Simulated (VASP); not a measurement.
# Ga10PO18 (a cell with a defect) in VASP: single point with PBE0

Aim: the single point of Ga10PO18 (a cell with a defect) with PBE0.

Everything below comes from runs of VASP 6.6.1. Logs are shortened: lines on timing, memory, paths and dates and some standing lists are left out, and cuts for length are marked.

### Step 1. The cell of the first run

The cell holds a defect, 29 atoms: a = 9.250 Å, b = 5.877 Å, c = 6.416 Å, α = 103.29°, β = 103.90°, γ = 90.00°.

### Step 2. Single point, PBE0

POSCAR reads:

```
Ga10PO18
1.0
    0.0000000000      9.2496621786      0.0000000000
   -1.3977182419      0.0000000000      5.7085775531
    6.2279771498     -1.5416103631      0.0067278629
P Ga O
1 10 18
Direct
    0.1683044984      0.7639489521      0.7616263473
    0.2085246230      0.3334939593      0.3060190734
    0.3061834503      0.2718756614      0.8407433990
    0.0237236986      0.7964919613      0.1697545856
    0.5474505569      0.3068943119      0.3206758223
    0.6358546807      0.1674603762      0.8008113411
    0.3946878933      0.8090598479      0.2548414280
    0.7604063977      0.6336019538      0.6724492868
    0.8837931637      0.3167430011      0.3081654180
    0.9661361513      0.1876839465      0.8041519531
    0.6888555257      0.7846520078      0.1687662147
    0.1855166811      0.7778692611      0.0177919953
    0.1576373291      0.2651186794      0.9840712430
    0.2213211283      0.5079754788      0.6779559243
    0.0504836759      0.5531848006      0.3067898898
    0.0560778937      0.1082185046      0.3240909157
    0.2698246687      0.9330928754      0.7015836032
    0.4921346846      0.7528817030      0.0374521802
    0.4994593095      0.2523860747      0.9802793208
    0.6118233288      0.3984410745      0.6408776835
    0.3791785248      0.5291486583      0.3243472154
    0.3755688102      0.1206911678      0.3647667136
    0.6381061906      0.8812802878      0.6201519498
    0.8305995374      0.7351427694     -0.0058949294
    0.8328907422      0.2245893875      0.9787488574
    0.9186557874      0.3995735029      0.6347376718
    0.7289130012      0.5524233367      0.3339040521
    0.7171645077      0.1028623214      0.2958182659
    1.0035538694      0.8474064069      0.6915044584
```

INCAR.step1 reads:

```
SYSTEM = Ga10PO18
PREC     = Accurate       ! precision mode
ENCUT    = 520            ! plane-wave cutoff, eV
EDIFF    = 1E-5           ! SCF threshold, eV
ISMEAR   = -1             ! smearing method
SIGMA    = 0.01           ! smearing width, eV
LREAL    = .False.        ! projectors in reciprocal space
LASPH    = .True.         ! aspherical terms in the spheres
NELM     = 120            ! most SCF steps
ALGO     = Normal         ! electronic algorithm
ISIF     = 2              ! what is computed and relaxed
LWAVE    = .True.         ! write WAVECAR
LCHARG   = .False.        ! write CHGCAR
NBANDS   = 142            ! bands
GGA      = PE             ! functional
NELECT   = 244.0        
GGA_COMPAT= .False.
```

INCAR.step2 reads:

```
SYSTEM = Ga10PO18
PREC     = Accurate       ! precision mode
ENCUT    = 520            ! plane-wave cutoff, eV
EDIFF    = 1E-6           ! SCF threshold, eV
ISMEAR   = -1             ! smearing method
SIGMA    = 0.01           ! smearing width, eV
LREAL    = .False.        ! projectors in reciprocal space
LASPH    = .True.         ! aspherical terms in the spheres
NELM     = 120            ! most SCF steps
ALGO     = Normal         ! electronic algorithm
ISIF     = 2              ! what is computed and relaxed
LWAVE    = .False.        ! write WAVECAR
LCHARG   = .False.        ! write CHGCAR
GGA      = PE             ! functional
LHFCALC  = .True.         ! exact exchange
AEXX     = 0.25           ! exact-exchange fraction
PRECFOCK = Fast         
NBANDS   = 142            ! bands
ISTART   = 1            
NELECT   = 244.0        
GGA_COMPAT= .False.
```

KPOINTS reads:

```
Automatic mesh
0
Gamma
  1 1 1
  0.25 0.25 0.25
```

Potentials or basis: VASP PAW PBE potentials, release 64 (P, Ga_d, O).

On the command line:

```bash
$ cat potpaw_PBE.64/P/POTCAR potpaw_PBE.64/Ga_d/POTCAR potpaw_PBE.64/O/POTCAR > POTCAR
$ cp INCAR.step1 INCAR
$ mpirun -np 1 vasp_std > vasp.out
$ cp INCAR.step2 INCAR
$ mpirun -np 1 vasp_std > vasp.out
```

OUTCAR:

```text
SYSTEM = Ga10PO18
   PREC = Accurate
   ENCUT = 520
   EDIFF = 1E-6
   ISMEAR = -1
   LREAL = .False.
   LASPH = .True.
   NELM = 120
   ISIF = 2
   GGA = PE
   LHFCALC = .True.
   AEXX = 0.25
   PRECFOCK = Fast
   ISTART = 1
   NELECT = 244.0

 ion  position               nearest neighbor table
   1  0.168  0.764  0.762-  17 1.54  29 1.59  12 1.60  14 1.60
   2  0.209  0.333  0.306-  21 1.92  13 1.95  15 1.95  16 1.98  22 2.01  14 2.35
   3  0.306  0.272  0.841-  19 1.81  13 1.83  14 1.98  17 1.98
   4  0.024  0.796  0.170-  15 1.83  24 1.85  16 1.86  12 1.96
   5  0.547  0.307  0.321-  20 1.94  28 1.99  21 2.03  22 2.04  19 2.07  27 2.19
   6  0.636  0.167  0.801-  23 1.81  20 1.86  25 1.89  19 1.90
   7  0.395  0.809  0.255-  18 1.81  21 1.81  22 1.83  12 2.13  11 2.90
   8  0.760  0.634  0.672-  23 1.89  20 1.89  24 1.96  26 2.03  27 2.06
   9  0.884  0.317  0.308-  28 1.96  26 1.98  25 1.99  27 2.00  16 2.01  15 2.08
  10  0.966  0.188  0.804-  26 1.82  25 1.84  13 1.86  29 2.02
  11  0.689  0.785  0.169-  18 1.80  28 1.85  27 1.90  24 1.90   7 2.90
  12  0.186  0.778  0.018-   1 1.60   4 1.96   7 2.13
  13  0.158  0.265  0.984-   3 1.83  10 1.86   2 1.95
  14  0.221  0.508  0.678-   1 1.60   3 1.98   2 2.35
  15  0.050  0.553  0.307-   4 1.83   2 1.95   9 2.08
  16  0.056  0.108  0.324-   4 1.86   2 1.98   9 2.01
  17  0.270  0.933  0.702-   1 1.54   3 1.98
  18  0.492  0.753  0.037-  11 1.80   7 1.81
  19  0.499  0.252  0.980-   3 1.81   6 1.90   5 2.07
  20  0.612  0.398  0.641-   6 1.86   8 1.89   5 1.94
  21  0.379  0.529  0.324-   7 1.81   2 1.92   5 2.03
  22  0.376  0.121  0.365-   7 1.83   2 2.01   5 2.04
  23  0.638  0.881  0.620-   6 1.81   8 1.89
  24  0.831  0.735  0.994-   4 1.85  11 1.90   8 1.96
  25  0.833  0.225  0.979-  10 1.84   6 1.89   9 1.99
  26  0.919  0.400  0.635-  10 1.82   9 1.98   8 2.03
  27  0.729  0.552  0.334-  11 1.90   9 2.00   8 2.06   5 2.19
  28  0.717  0.103  0.296-  11 1.85   9 1.96   5 1.99
  29  0.004  0.847  0.692-   1 1.59  10 2.02

  LATTYP: Found a triclinic cell.
 ALAT       =     5.8771995001
 B/A-ratio  =     1.6412011400
 C/A-ratio  =     2.7541529841
 COS(alpha) =     0.0064926566
 COS(beta)  =     0.5439765010
 COS(gamma) =     0.7621873503

  Lattice vectors:

 A1 = (   1.3977182419,   0.0000000000,  -5.7085775531)
 A2 = (   7.6256953917,  -1.5416103631,  -5.7018496902)
 A3 = (  -9.6605178158,  -6.1664414524, -11.4306108320)

Analysis of symmetry for initial positions (statically):
=====================================================================
 Subroutine PRICEL returns:
 Original cell was already a primitive cell.

[... 167 lines left out ...]
   EFERMI_NEDOS =   21; number of points for ismear=-14 and -15
   IALGO  =     38    algorithm
   IMIX   =      1    mixing-type and parameters
     AMIX     =   0.40;   BMIX     =  1.00
     AMIX_MAG =   1.60;   BMIX_MAG =  1.00
  volume/ion in A,a.u.               =      11.34        76.54
  Fermi-wavevector in a.u.,A,eV,Ry     =   1.481948  2.800475 29.880695  2.196169
  Thomas-Fermi vector in A             =   2.595795
   LORBIT       =      0    0 simple, 1 ext, 2 COOP (PROOUT), +10 PAW based schemes
   GGA     = PE    functional components
   LHFCALC =     T    Hartree Fock is set to
   PRECFOCK=fast      Normal, Fast or Accurate (Low or Medium for compatibility)
   ENCUT4O =  -1.0   cutoff for four orbital integrals eV
   NKREDX  =     1    reduce k-point grid by
   NKREDY  =     1    reduce k-point grid by
   NKREDZ  =     1    reduce k-point grid by
   AEXX    =    0.2500 exact exchange contribution
   HFSCREEN=    0.0000 screening length (either q_TF or 0.3 A-1)
   HFSCREENC=   0.0000 screening length for correlation (either q_TF or 0.3 A-1)
   ENCUTFOCK=  -1.0 apply spherical cutoff to Coloumb kernel
   IVDW    =     0    specifies the selected vdW correction
   LEPSILON=     F    determine dielectric tensor
   LRPA    =     F    only Hartree local field effects (RPA)
 non-spin polarized calculation
  energy-cutoff  :      520.00
  volume of cell :      328.94
 maximum number of plane-waves:      8866
 NGX is ok and might be reduce to    70
  NGX = 40; NGY = 24; NGZ = 28

 number of electron     243.9999985 magnetization

 Free energy of the ion-electron system (eV)
  ---------------------------------------------------
  ext. energy  EPLUGINS =         0.00000000
  ---------------------------------------------------
  free energy    TOTEN  =      -229.87917792 eV

  energy without entropy =     -229.87917792  energy(sigma->0) =     -229.87917792

 E-fermi :   2.0318     XC(G=0):  -8.6346

 val. band max:        1.7091292906   @ k =   0.2500   0.2500   0.2500
 cond. band min:       7.5361570774   @ k =   0.2500   0.2500   0.2500
 fundamental gap:      5.8270277868
 Fermi energy:         2.0318491485

 k-point     1 :       0.2500    0.2500    0.2500
  band No.  band energies     occupation
      1     -21.4407      2.00000
      2     -19.3054      2.00000
      3     -19.2042      2.00000
      4     -18.6922      2.00000
      5     -18.4288      2.00000
      6     -18.1967      2.00000
[... 126 lines left out ...]
    133      11.2804      0.00000
    134      11.4804      0.00000
 [bands above 134 left out]

------------------------ aborting loop because EDIFF is reached ----------------------------------------

  FORCE on cell =-STRESS in cart. coord.  units (eV):
  Direction    XX          YY          ZZ          XY          YZ          ZX
  --------------------------------------------------------------------------------------
  -------------------------------------------------------------------------------------
  Total       -0.2490894     -6.4877495     -5.2947120      1.2225855      8.2621724      3.0567922
  in kB       -1.2132496    -31.6001404    -25.7891653      5.9548958     40.2428928     14.8888398
  external PRESSURE =     -19.5341851 kB  Pullay stress =       0.0000000 kB

 VOLUME and BASIS-vectors are now :
 -----------------------------------------------------------------------------
  energy-cutoff  :      520.00
  volume of cell :      328.94
      direct lattice vectors                 reciprocal lattice vectors
     0.000000000  9.249662179  0.000000000     0.026753887  0.108112056  0.006550563
    -1.397718242  0.000000000  5.708577553    -0.000189185  0.000000000  0.175128666
     6.227977150 -1.541610363  0.006727863     0.160523321  0.000000000  0.039303377

 POSITION                                       TOTAL-FORCE (eV/Angst)
 -----------------------------------------------------------------------------------
      3.67561      0.38263      4.36619         0.060171      0.191473      0.061364
      1.43975      1.45702      1.90583        -0.103246      0.016911      0.040210
      4.85613      1.53599      1.55768         0.167569     -0.025484     -0.097587
     -0.05604     -0.04226      4.54798         0.102029     -0.070521     -0.033245
      1.56821      4.56938      1.75409         0.132316      0.011643      0.056130
      4.75337      4.64690      0.96135        -0.088549      0.036505      0.050021
[... 21 lines left out ...]
      1.69858      6.17749      0.58919        -0.127157     -0.019927     -0.079765
      3.12224     -1.03316      4.84214         0.368473      0.661499     -0.002552
 -----------------------------------------------------------------------------------
    total drift:                               -0.000141     -0.001841     -0.006140

  FREE ENERGIE OF THE ION-ELECTRON SYSTEM (eV)
  ---------------------------------------------------
  free  energy   TOTEN  =      -229.8791779215 eV

  energy  without entropy=     -229.8791779215  energy(sigma->0) =     -229.87917792
```

Wall time 35 min (1 thread of Intel Xeon 8259CL, shared host); peak memory 0.47 GiB.

What came out:

| Quantity | Value |
| --- | --- |
| Free energy | -229.8792 eV |
| Largest force | 0.879 eV/Å |

Forces on the atoms (eV/Å):
```
P    0.060  0.191  0.061
Ga  -0.103  0.017  0.040
Ga   0.168 -0.025 -0.098
Ga   0.102 -0.071 -0.033
Ga   0.132  0.012  0.056
Ga  -0.089  0.037  0.050
Ga  -0.098  0.071 -0.057
Ga  -0.064 -0.230 -0.126
Ga   0.048 -0.091  0.024
Ga   0.091 -0.016  0.239
Ga  -0.020 -0.100  0.010
O   -0.622 -0.043  0.003
O   -0.163  0.063 -0.083
O    0.236 -0.281  0.476
O   -0.218  0.066 -0.004
O   -0.263 -0.003 -0.077
O    0.436 -0.721 -0.252
O    0.557  0.071  0.122
O   -0.159 -0.150 -0.014
O   -0.050  0.307 -0.149
O   -0.219 -0.028  0.083
O   -0.242  0.068 -0.187
O    0.289  0.170  0.154
O    0.095  0.063  0.056
O   -0.168  0.078 -0.069
O    0.076 -0.139 -0.196
O   -0.054  0.044  0.053
O   -0.127 -0.020 -0.080
O    0.368  0.661 -0.003
```

Levels at points of the mesh, in eV from the Fermi level:
```csv
k point,band 120,band 121,band 122,band 123,band 124,band 125
"(0.25, 0.25, 0.25)",-0.78,-0.49,-0.32,5.50,6.43,6.70
```

Caveat: the k points lie up to 1.10 Å⁻¹ apart; the cell carries a net charge on a neutralising background, which shifts energy and pressure; the cell is charged against a uniform background, so pressure and absolute levels hang on convention; the PAW data sets were made with another functional, which shifts forces and pressure a little.
